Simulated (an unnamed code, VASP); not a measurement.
**GaAs in two plane-wave programs**

One calculation is typed for both programs; each brings its own data sets. How far apart do they land? The cell is taken from a series of runs on this material, whose earlier steps may have relaxed, scaled, displaced or heated it; both programs get it as it stands.

Calculated with the unnamed code; plane waves, with VASP 6.6.1 beside it; LDA.

## 1. The starting structure

The structure is hexagonal, space group P6_3mc (No. 186). Conventional cell: a = 3.948 Å, b = 3.948 Å, c = 6.511 Å, α = 90.00°, β = 90.00°, γ = 120.00°. Nearest to Ga lie 4 As at 2.42 to 2.43 Å. As has 4 Ga at 2.42 to 2.43 Å nearest. Farther neighbours are not listed.

## 2. VASP: relaxation of cell and atoms, LDA

The relaxed volume is the usual yardstick between codes: in a stiff, nearly cubic crystal its relative difference is about their pressure difference at one cell divided by the bulk modulus.

Lines of VASP's logs that name or quote its potential files are left out.

INCAR reads:

```
SYSTEM = GaAs
PREC = Accurate
ENCUT = 500
EDIFF = 1E-07
NELM = 120
ISMEAR = 0
SIGMA = 0.01
LREAL = .FALSE.
ALGO = Normal
GGA = CA
NBANDS = 24
LORBIT = 11
LWAVE = .FALSE.
LCHARG = .FALSE.
ISIF = 3
IBRION = 2
NSW = 80
EDIFFG = -0.005
LASPH = .TRUE.
GGA_COMPAT = .FALSE.
NELMIN = 4
EFERMI = MIDGAP
KPAR = 2
```

POSCAR reads:

```
GaAs
1.0
    3.9478850000      0.0000000000      0.0000000000
   -1.9739420000      3.4189680000      0.0000000000
    0.0000000000      0.0000000000      6.5110240000
Ga As
2 2
Direct
    0.3333332489      0.6666666667      0.0000618950
    0.6666664978      0.3333333333      0.5000618950
    0.3333332489      0.6666666667      0.3739381087
    0.6666664978      0.3333333333      0.8739381087
```

KPOINTS reads:

```
Automatic mesh
0
Gamma
18 18 12
0 0 0
```

PAW data sets: Ga_d and As (LDA family, release 64).

The run is started by

```bash
$ mpirun -np 2 vasp_std
```

Numbers of over 12 decimals in the logs are rounded to 6 here.

Output:

```text
[banner, memory and clock lines left out]
running    2 mpi-ranks, on    1 nodes
 distrk:  each k-point on    1 cores,    2 groups
 distr:  one band on    1 cores,    1 groups

 POSCAR found type information on POSCAR GaAs
 POSCAR found :  2 types and       4 ions
 LDA part: xc-table for (Slater(with rela. corr.)+CA(PZ))
 , standard interpolation
 POSCAR, INCAR and KPOINTS ok, starting setup
 FFT: planning ... GRIDC
 FFT: planning ... GRID_SOFT
 FFT: planning ... GRID
 WAVECAR not read
 entering main loop
       N       E                     dE             d eps       ncg     rms          rms(c)
DAV:   1     0.239646317502E+03    0.23965E+03   -0.17118E+04 12592   0.210E+03
DAV:   2     0.732618308113E+01   -0.23232E+03   -0.22577E+03 13672   0.462E+02
DAV:   3    -0.189859111767E+02   -0.26312E+02   -0.26095E+02 15440   0.122E+02
DAV:   4    -0.197010444631E+02   -0.71513E+00   -0.71459E+00 14632   0.224E+01
DAV:   5    -0.197164506718E+02   -0.15406E-01   -0.15400E-01 15448   0.297E+00    0.436E+00
DAV:   6    -0.193304206380E+02    0.38603E+00   -0.57766E-01 17768   0.112E+01    0.248E+00
DAV:   7    -0.192443559161E+02    0.86065E-01   -0.27580E-01 15280   0.304E+00    0.679E-01
DAV:   8    -0.192395698106E+02    0.47861E-02   -0.40835E-02 15152   0.261E+00    0.187E-01
DAV:   9    -0.192393252984E+02    0.24451E-03   -0.41652E-03 17144   0.107E+00    0.711E-02
DAV:  10    -0.192393262682E+02   -0.96977E-06   -0.40722E-04 16000   0.162E-01    0.269E-02
DAV:  11    -0.192393420967E+02   -0.15829E-04   -0.63079E-05 17008   0.972E-02    0.100E-02
DAV:  12    -0.192393388623E+02    0.32344E-05   -0.14934E-05 16456   0.447E-02    0.676E-03
DAV:  13    -0.192393388699E+02   -0.75888E-08   -0.39005E-06 16448   0.122E-02    0.370E-03
DAV:  14    -0.192393387242E+02    0.14566E-06   -0.77370E-07 15520   0.862E-03    0.816E-04
DAV:  15    -0.192393387276E+02   -0.33815E-08   -0.42598E-08  7880   0.113E-03
   1 F= -.19239339E+02 E0= -.19239339E+02  d E =-.192393E+02
 curvature:   0.00 expect dE= 0.000E+00 dE for cont linesearch  0.000E+00
 trial: gam= 0.00000 g(F)=  0.321E-06 g(S)=  0.116E-02 ort = 0.000E+00 (trialstep = 0.100E+01)
 search vector abs. value=  0.116E-02
 bond charge predicted
       N       E                     dE             d eps       ncg     rms          rms(c)
DAV:   1    -0.192523875741E+02   -0.13049E-01   -0.17870E-01 16504   0.673E+00    0.647E-01
DAV:   2    -0.192425897842E+02    0.97978E-02   -0.22509E-02 16464   0.256E+00    0.302E-01
DAV:   3    -0.192399129943E+02    0.26768E-02   -0.37461E-03 16768   0.937E-01    0.575E-02
DAV:   4    -0.192396876345E+02    0.22536E-03   -0.48138E-04 14664   0.275E-01    0.190E-02
DAV:   5    -0.192396604339E+02    0.27201E-04   -0.32472E-05 16744   0.608E-02    0.565E-03
DAV:   6    -0.192396596180E+02    0.81593E-06   -0.44471E-06 15160   0.275E-02    0.308E-03
DAV:   7    -0.192396594966E+02    0.12132E-06   -0.76245E-07 14344   0.140E-02    0.121E-03
DAV:   8    -0.192396594904E+02    0.61937E-08   -0.11602E-07  7376   0.289E-03
   2 F= -.19239659E+02 E0= -.19239659E+02  d E =-.320763E-03
 trial-energy change:   -0.000321  1 .order   -0.000308   -0.001162    0.000546
 step:   0.6900(harm=  0.6803)  dis= 0.00004  next Energy=   -19.239744 (dE=-0.405E-03)
 bond charge predicted
       N       E                     dE             d eps       ncg     rms          rms(c)
DAV:   1    -0.192409706676E+02   -0.13112E-02   -0.17053E-02 16480   0.205E+00    0.201E-01
DAV:   2    -0.192400237041E+02    0.94696E-03   -0.22031E-03 16448   0.821E-01    0.934E-02
DAV:   3    -0.192397688327E+02    0.25487E-03   -0.34510E-04 16880   0.283E-01    0.184E-02
DAV:   4    -0.192397467897E+02    0.22043E-04   -0.45354E-05 14656   0.833E-02    0.577E-03
DAV:   5    -0.192397443150E+02    0.24748E-05   -0.30133E-06 16744   0.184E-02    0.151E-03
DAV:   6    -0.192397442450E+02    0.69973E-07   -0.40689E-07 11888   0.851E-03
   3 F= -.19239744E+02 E0= -.19239744E+02  d E =-.405517E-03
 curvature:  -0.34 expect dE=-0.293E-05 dE for cont linesearch -0.291E-05
 trial: gam=-0.07843 g(F)=  0.216E-08 g(S)=  0.862E-05 ort = 0.997E-04 (trialstep = 0.938E+00)
 search vector abs. value=  0.128E-06
 reached required accuracy - stopping structural energy minimisation
```

Parts of OUTCAR (step 2):

```text
ion  position               nearest neighbor table
   1  0.333  0.667  0.000-   4 2.42   4 2.42   4 2.42   3 2.43
   2  0.667  0.333  0.500-   3 2.42   3 2.42   3 2.42   4 2.43
   3  0.333  0.667  0.374-   2 2.42   2 2.42   2 2.42   1 2.43
   4  0.667  0.333  0.874-   1 2.42   1 2.42   1 2.42   2 2.43

  LATTYP: Found a hexagonal cell.
 ALAT       =     3.9478850000
 C/A-ratio  =     1.6492435823

 Subroutine GETGRP returns: Found 12 space group operations
 (whereof  6 operations were pure point group operations)

The static configuration has the point symmetry C_3v.
 The point group associated with its full space group is C_6v.

 Found    259 irreducible k-points:

   k-points           NKPTS =    259   k-points in BZ     NKDIM =    259   number of bands    NBANDS=     24

   dimension x,y,z NGX =    30 NGY =   30 NGZ =   48
   dimension x,y,z NGXF=    60 NGYF=   60 NGZF=   96

   ENCUT  =  500.0 eV  36.75 Ry    6.06 a.u.   7.20  7.20 11.87*2*pi/ulx,y,z

   NELECT =      36.0000    total number of electrons

 k-points in reciprocal lattice and weights: Automatic mesh
   0.00000000  0.00000000  0.00000000       0.000
   0.05555556 -0.00000000  0.00000000       0.002
   0.11111111 -0.00000000  0.00000000       0.002
   0.16666667  0.00000000  0.00000000       0.002
   0.22222222 -0.00000000  0.00000000       0.002
   0.27777778  0.00000000  0.00000000       0.002
   0.33333333 -0.00000000  0.00000000       0.002
   0.38888889 -0.00000000  0.00000000       0.002
   0.44444444 -0.00000000  0.00000000       0.002
[...]
0.33333333  0.27777778  0.50000000       0.003
   0.33333333  0.33333333  0.50000000       0.001

 average (electrostatic) potential at core
       1 -67.3367       2 -67.3367       3 -53.5801       4 -53.5801

 E-fermi :   4.3837

 k-point     1 :       0.0000    0.0000    0.0000
  band No.  band energies     occupation
    ...
     14       2.8244      2.00000
     15       2.8244      2.00000
     16       3.9280      2.00000
     17       4.1282      2.00000
     18       4.1282      2.00000
     19       4.6393      0.00000
     20       4.7732      0.00000
     21       7.5431      0.00000
     22       7.5431      0.00000
     23       7.9243      0.00000
    ...

 k-point     2 :       0.0556   -0.0000    0.0000
  band No.  band energies     occupation
    ...
     14       2.4471      2.00000
     15       2.7519      2.00000
     16       3.4966      2.00000
     17       3.8940      2.00000
     18       4.0812      2.00000
     19       5.1143      0.00000
     20       5.1781      0.00000
     21       7.4646      0.00000
     22       7.6254      0.00000
     23       8.0187      0.00000
    ...

 k-point     3 :       0.1111   -0.0000    0.0000
  band No.  band energies     occupation
    ...
     14       1.7187      2.00000
     15       2.5608      2.00000
     16       2.6429      2.00000
     17       3.7555      2.00000
     18       3.9470      2.00000
     19       5.6335      0.00000
     20       5.7991      0.00000
     21       7.4037      0.00000
     22       7.8493      0.00000
     23       8.2296      0.00000
    ...

  Total        0.0140637      0.0140637      0.0178738      0.0000000      0.0000000      0.0000000
  in kB        0.2552469      0.2552468      0.3243983      0.0000000      0.0000000      0.0000000
  external PRESSURE =       0.2782973 kB  Pullay stress =       0.0000000 kB

  energy-cutoff  :      500.00
  volume of cell :       88.28
      direct lattice vectors                 reciprocal lattice vectors
     3.953613280  0.000000001  0.000000000     0.252933185  0.146031036 -0.000000000
    -1.976806138  3.423928832 -0.000000000    -0.000000000  0.292062145  0.000000000
     0.000000000  0.000000000  6.521230558    -0.000000000  0.000000000  0.153345291

 POSITION                                       TOTAL-FORCE (eV/Angst)
 -----------------------------------------------------------------------------------
      0.00000      2.28262      0.00045         0.000000      0.000000     -0.000106
      1.97681      1.14131      3.26106        -0.000000     -0.000000     -0.000106
      0.00000      2.28262      2.43849        -0.000000     -0.000000      0.000106
      1.97681      1.14131      5.69911         0.000000      0.000000      0.000106
 -----------------------------------------------------------------------------------
    total drift:                                0.000502     -0.000007      0.001487

  FREE ENERGIE OF THE ION-ELECTRON SYSTEM (eV)
  ---------------------------------------------------
  free  energy   TOTEN  =       -19.2397442450 eV

  energy  without entropy=      -19.2397442450  energy(sigma->0) =      -19.23974424

 reached required accuracy - stopping structural energy minimisation

 total charge
# of ion       s       p       d       tot
------------------------------------------
    1        0.893   0.829   9.998  11.719
    2        0.893   0.829   9.998  11.719
    3        1.215   1.612   0.033   2.860
    4        1.215   1.612   0.033   2.860
--------------------------------------------------
tot          4.215   4.882  20.061  29.158

[... 3 further parts left out ...]
```

## 3. The unnamed code: relaxation of cell and atoms, LDA

The unnamed code runs on its PAW soft_1 files.

The same cell, functional (in two slightly different forms) and mesh now go to the unnamed code, which takes its cutoff from its data sets.

input.yaml reads:

```yaml
crystal:
  lattice:
    - [3.9478847616, 0.0, 0.0]
    - [-1.9739423808, 3.4189684948, 0.0]
    - [0.0, 0.0, 6.5110238606]
  atoms:
    - { symbol: Ga, position: [0.3333333333, 0.6666666667, 1.0000619263] }
    - { symbol: Ga, position: [0.6666666667, 0.3333333333, 0.5000619263] }
    - { symbol: As, position: [0.3333333333, 0.6666666667, 0.3739380737] }
    - { symbol: As, position: [0.6666666667, 0.3333333333, 0.8739380737] }
kpoints:
  mp_grid: { grid: [18, 18, 12] }
hamiltonian:
  xc: lda
  pseudopotentials: { kind: paw, paw: { folder: soft_1 }, xc_functional: pbe }
scf:
  occupations: { method: fixed }
output:
  forces: true
  stress: true
  eigenvalues: true
relax:
  adjacent_minimum: "off"
  f_tol: 0.001
  max_steps: 60
  cell: { stress_tol: 0.01 }
```

The run is started by

```bash
$ dft run input.yaml --threads 4 --pin off --max-ram 16384MiB --backend cpu --events-out ev --progress --plain --runs-dir out
```

Output:

```text
Engine: dft, aarch64-unknown-linux-gnu
Pseudopotentials: kind: paw
Pseudopotential: Ga, paw, valence charge 13, recommended cutoff 420 eV (normal), soft_1/Ga.paw
Pseudopotential: As, paw, valence charge 15, recommended cutoff 420 eV (normal), soft_1/As.paw
Functional definition: SPW92
  exchange = slater_x
  correlation = pw_c
Crystal: 4 atoms, lattice volume = 87.884 Å³
Basis set: ecut = 420 eV, 1761 PW (Γ)
Bands: 34, of which v1, the nominal top of the filled ones, is band 28 counted from 1 (27 counted from 0)
Symmetry: 12 space group operations
Space group: P63mc (ITA 186), of the structure as read, at distance tolerance 4.4e-5 Å
k-points: 259 of 3888 (time reversal used)
Non-local potential: Ga, projectors of the file, l = 0: 2, l = 1: 2, l = 2: 3, l = 3: 1
Non-local potential: As, projectors of the file, l = 0: 2, l = 1: 2, l = 2: 3, l = 3: 1
PAW form: soft (Blöchl's): semilocal exchange-correlation on the pseudo side does not see the compensation charge
PAW frozen core: Ga, regenerated for the run's functional, and the local potential with it (the file was generated under x = pbe(κ = 0.804, μ = 0.219515), c = pbe(β = 0.066725))
PAW frozen core: As, regenerated for the run's functional, and the local potential with it (the file was generated under x = pbe(κ = 0.804, μ = 0.219515), c = pbe(β = 0.066725))
PAW one-centre angular grid: Ga, 590 points (default); XC on 64 Gauss nodes
PAW one-centre angular grid: As, 590 points (default); XC on 64 Gauss nodes
Initial density: superposition of atomic densities (chi_scale 0.1, normalization cell, long waves kept (reshape's long-wave potential 0.00 eV rms))
Initial wavefunctions: pseudopotential atomic-orbital guess
Functional: x = slater, c = lda
SCF iter   1: F=—  HF=-16962.881064 eV  |F-HF|=—  |Δ(HF+E_count)|=         —  Δρ=4.27e-2  dr2=1.01e0  ethr=3.10e-3  ⟨swp⟩=4.9  Hψ=30877  notcnv=0  defer=972
preconditioner: auto → Resta (q_TF=auto, 2.531 Å⁻¹)  ε∞=3.5  [insulator: Δε(μ)=0.580 eV  Ē_g=15.042 eV  n_scr=22 (ndim 8)  ℏωp=23.8 eV  f_vac=0.010  ε∞_Penn≈3.5]
SCF iter   2: F=—  HF=-16962.686212 eV  |F-HF|=—  |Δ(HF+E_count)|=   1.95e-1  Δρ=2.33e-2  dr2=3.51e-1  ethr=1.80e-3  ⟨swp⟩=2.0  Hψ=11408  notcnv=0  defer=1024
SCF iter   3: F=—  HF=-16962.572438 eV  |F-HF|=—  |Δ(HF+E_count)|=   1.14e-1  Δρ=2.49e-3  dr2=7.15e-3  ethr=6.28e-4  ⟨swp⟩=2.0  Hψ=10832  notcnv=0  defer=1011
SCF iter   4: F=—  HF=-16962.569246 eV  |F-HF|=—  |Δ(HF+E_count)|=   3.19e-3  Δρ=1.97e-3  dr2=2.44e-3  ethr=1.28e-5  ⟨swp⟩=2.9  Hψ=14020  notcnv=0  defer=1032
SCF iter   5: F=—  HF=-16962.569357 eV  |F-HF|=—  |Δ(HF+E_count)|=   1.10e-4  Δρ=9.06e-4  dr2=5.11e-4  ethr=4.36e-6  ⟨swp⟩=2.0  Hψ=13573  notcnv=0  defer=1032
SCF iter   6: F=—  HF=-16962.569342 eV  |F-HF|=—  |Δ(HF+E_count)|=   1.43e-5  Δρ=2.16e-4  dr2=3.36e-5  ethr=9.13e-7  ⟨swp⟩=2.0  Hψ=12839  notcnv=0  defer=1006
SCF iter   7: F=—  HF=-16962.569336 eV  |F-HF|=—  |Δ(HF+E_count)|=   6.71e-6  Δρ=2.90e-5  dr2=1.28e-6  ethr=6.00e-8  ⟨swp⟩=2.0  Hψ=15645  notcnv=0  defer=371
SCF iter   8: F=—  HF=-16962.569335 eV  |F-HF|=—  |Δ(HF+E_count)|=   1.10e-6  Δρ=1.14e-5  dr2=1.27e-7  ethr=2.29e-9  ⟨swp⟩=2.0  Hψ=15689  notcnv=0  defer=371
SCF iter   9: F=-16962.569335 eV  HF=-16962.569335 eV  |F-HF|=2.18e-11  |Δ(HF+E_count)|=   1.08e-7  Δρ=1.59e-6  dr2=2.56e-9  ethr=1.79e-10  ⟨swp⟩=9.3  Hψ=42904  notcnv=0
SCF 1 converged in 9 iterations: F = -16962.569335 eV  dr2 = 2.56e-9
  greatest PAW one-centre occupation: 0.999 electrons in one spin orbital (limit 2), on the As atom at site 3 (counted from 0), in its partial waves of l = 2
relax step   1: F+E_penalty+E_count = -16962.56933466 eV  Δ(F+E_penalty+E_count) = +0.000e0 eV  max|allowed force component| = 1.710e-4 eV/Å  Δτ_max = 0.0000 Å  P = +0.013 GPa  Ω = 87.884 Å³  (9 SCF iters, dr2 threshold 1.00e-7 eV, accepted)
[...]
relax step   2: F+E_penalty+E_count = -16962.56933370 eV  Δ(F+E_penalty+E_count) = +9.638e-7 eV  max|allowed force component| = 7.340e-4 eV/Å  Δτ_max = 0.0001 Å  P = +0.002 GPa  Ω = 87.896 Å³  energy of the carried Pulay correction = -2.020e-6 eV  (4 SCF iters, dr2 threshold 1.91e-9 eV, accepted)
[...]
relax step   3: F+E_penalty+E_count = -16962.56933604 eV  Δ(F+E_penalty+E_count) = -2.345e-6 eV  max|allowed force component| = 7.323e-4 eV/Å  Δτ_max = 0.0000 Å  P = +0.002 GPa  Ω = 87.896 Å³  stress off target by 3.65e-3 GPa  SCF on the basis re-selected at this cell (its energy is not comparable with the rows above)  (7 SCF iters)
basis re-selected at this cell: Δ(F+E_penalty+E_count) = -2.345e-6 eV, ΔP = -0.000 GPa vs the last step (what re-selecting the basis moved, of the pressure what is left beyond the Pulay correction that the steps carried, after the strain that the cell walked since its last selection, with what the two solves' SCF thresholds leave and, on support functions, any second-order correction that the steps lacked; it is no m [...]
SCF converged after 7 iterations
Free energy (F): -16962.569336 eV
Harris-Foulkes:  -16962.569336 eV  (|F-HF|=3.64e-12)
Internal energy: -16962.569336 eV  (E = F + TS)
E sigma→0 (E₀):  -16962.569336 eV
Fermi energy:    8.085703 eV
--- Per-component energies (eV) ---
  E_band       = -644.641319
  E_kinetic    = 422.759819
  E_local      = -7268.421624  (includes V_loc(G=0)·N_el)
  E_nonlocal   = -962.051168
  E_hartree    = 4240.698854
  E_xc         = -267.775995
  E_vxc        = -262.385331  (∫ρ·V_xc dr)
  E_paw        = -7695.265349  (= ΣΔE_a)
  E_vpaw       = -1055.940355  (= ΣTr[D̂ρ^β])
  E_aug_tail   = -0.000404  (compensation charges beyond the density's cutoff)
  E_ewald      = -5440.120889
  E_core_change = 7.607421  (= ΣΔE_core)
  E_smearing   = -0.000000  (= −TS)
  E_closure    = 0.000000  (closes the sum)
  Σ components = -16962.569336   (vs F -16962.569336, Δ=0.00e0)
--- Forces (eV/Å), atoms counted from 1 ---
  atom   1  Ga    -0.00000000     0.00000000    -0.00073229
  atom   2  Ga    -0.00000000    -0.00000000    -0.00073229
  atom   3  As     0.00000000     0.00000000     0.00073227
  atom   4  As    -0.00000000     0.00000000     0.00073227
  max |Σ_I F_I| component: 2.43e-8 eV/Å
--- Stress (GPa, compression-positive) ---
        0.003649       0.000000      -0.000000
        0.000000       0.003649       0.000000
       -0.000000       0.000000      -0.001214
  P = ⅓ Tr σ = 0.0020 GPa (0.020 kbar)
--- Band table (eV; the first three rows and the last of 259) ---
  k-point 0: bands = [... 24 lower, 6.7786, 7.8839, 8.0857, 8.0857, 8.5842, 8.7298, 11.5173, 11.5173, ... 2 higher]
  k-point 1: bands = [... 24 lower, 6.7957, 7.3937, 8.0550, 8.0550, 8.7522, 9.0222, 11.5460, 11.5460, ... 2 higher]
  k-point 2: bands = [... 24 lower, 6.8468, 6.8468, 7.9678, 7.9678, 8.8192, 9.5652, 11.6292, 11.6292, ... 2 higher]
  k-point 258: bands = [... 24 lower, 4.0305, 4.0305, 6.2494, 6.2494, 10.0694, 10.0694, 12.7044, 12.7044, ... 2 higher]
--- Relaxed structure (2 steps of the walk, 2 accepted, 1 SCFs on fresh bases) ---
  F+E_penalty+E_count = -16962.56933604 eV   max|allowed force component| = 7.323e-4 eV/Å   (the final SCF, on the basis selected at the relaxed cell)
  cell:  # Å, volume = 87.8963 Å³
    - [3.947779, 0.0, 0]
    - [-1.973889, 3.418877, 0]
    - [0, 0, 6.512300]
  atoms:
    - { symbol: Ga, position: [0.333333, 0.666667, 1.000081] }
    - { symbol: Ga, position: [0.666667, 0.333333, 0.500081] }
    - { symbol: As, position: [0.333333, 0.666667, 0.373919] }
    - { symbol: As, position: [0.666667, 0.333333, 0.873919] }
```

Run time: 49 s. Hardware: 4 threads of Arm Neoverse V2, shared host; peak memory 0.82 GiB.

## 4. Differences

Known differences besides the potentials themselves: the two LDA forms differ slightly; fixed occupations in the unnamed code, narrow Gaussian smearing in VASP; the data sets hold 56 valence electrons in the unnamed code (on its PAW soft_1 files) and 36 in VASP; the cutoff is 420 eV in the unnamed code and 500 eV in VASP; VASP's log shows a relativistic correction to its local exchange, the unnamed code's none; the unnamed code adds a Pulay correction to the stress that steers its cell, VASP none. Total energies have different zeros and are not compared.

Compared:

```tsv
quantity	unnamed code	VASP	difference
volume (Å³)	87.90	88.28	-0.43 %
edge a after relaxation, in the typed setting (Å)	3.948	3.954	-0.15 %
edge c after relaxation, in the typed setting (Å)	6.512	6.521	-0.14 %
```

## 5. Summary of results

```yaml
difference_in_volume_relaxation_of_cell_and_atoms_lda: -0.43 %
```

What this shows: The difference in volume is -0.43 % (relaxation of cell and atoms, LDA), within the 1.2 % picked in this series as the mark of a large difference, as far as the stopping tolerances let one tell. The data sets hold unlike numbers of valence electrons (56 in the unnamed code and 36 in VASP), so part of the differences may come from the potentials. How closely two codes agree says nothing of how well the functional describes the real material.

[Lines on the potential files, build, host, timing and source positions are cut from VASP's logs without a mark.]

[Logs are printed without paths, hosts, clocks, repeated set-up lines and the standing remarks that a program may print on its own settings, such as how far it seeks lower states.]

[Hosts, paths, dates, database ids (printed as entryN), source tags and the programs' standing remarks are cut or masked in the printed files.]

[VASP runs that did not converge can be left out without a line of their own.]
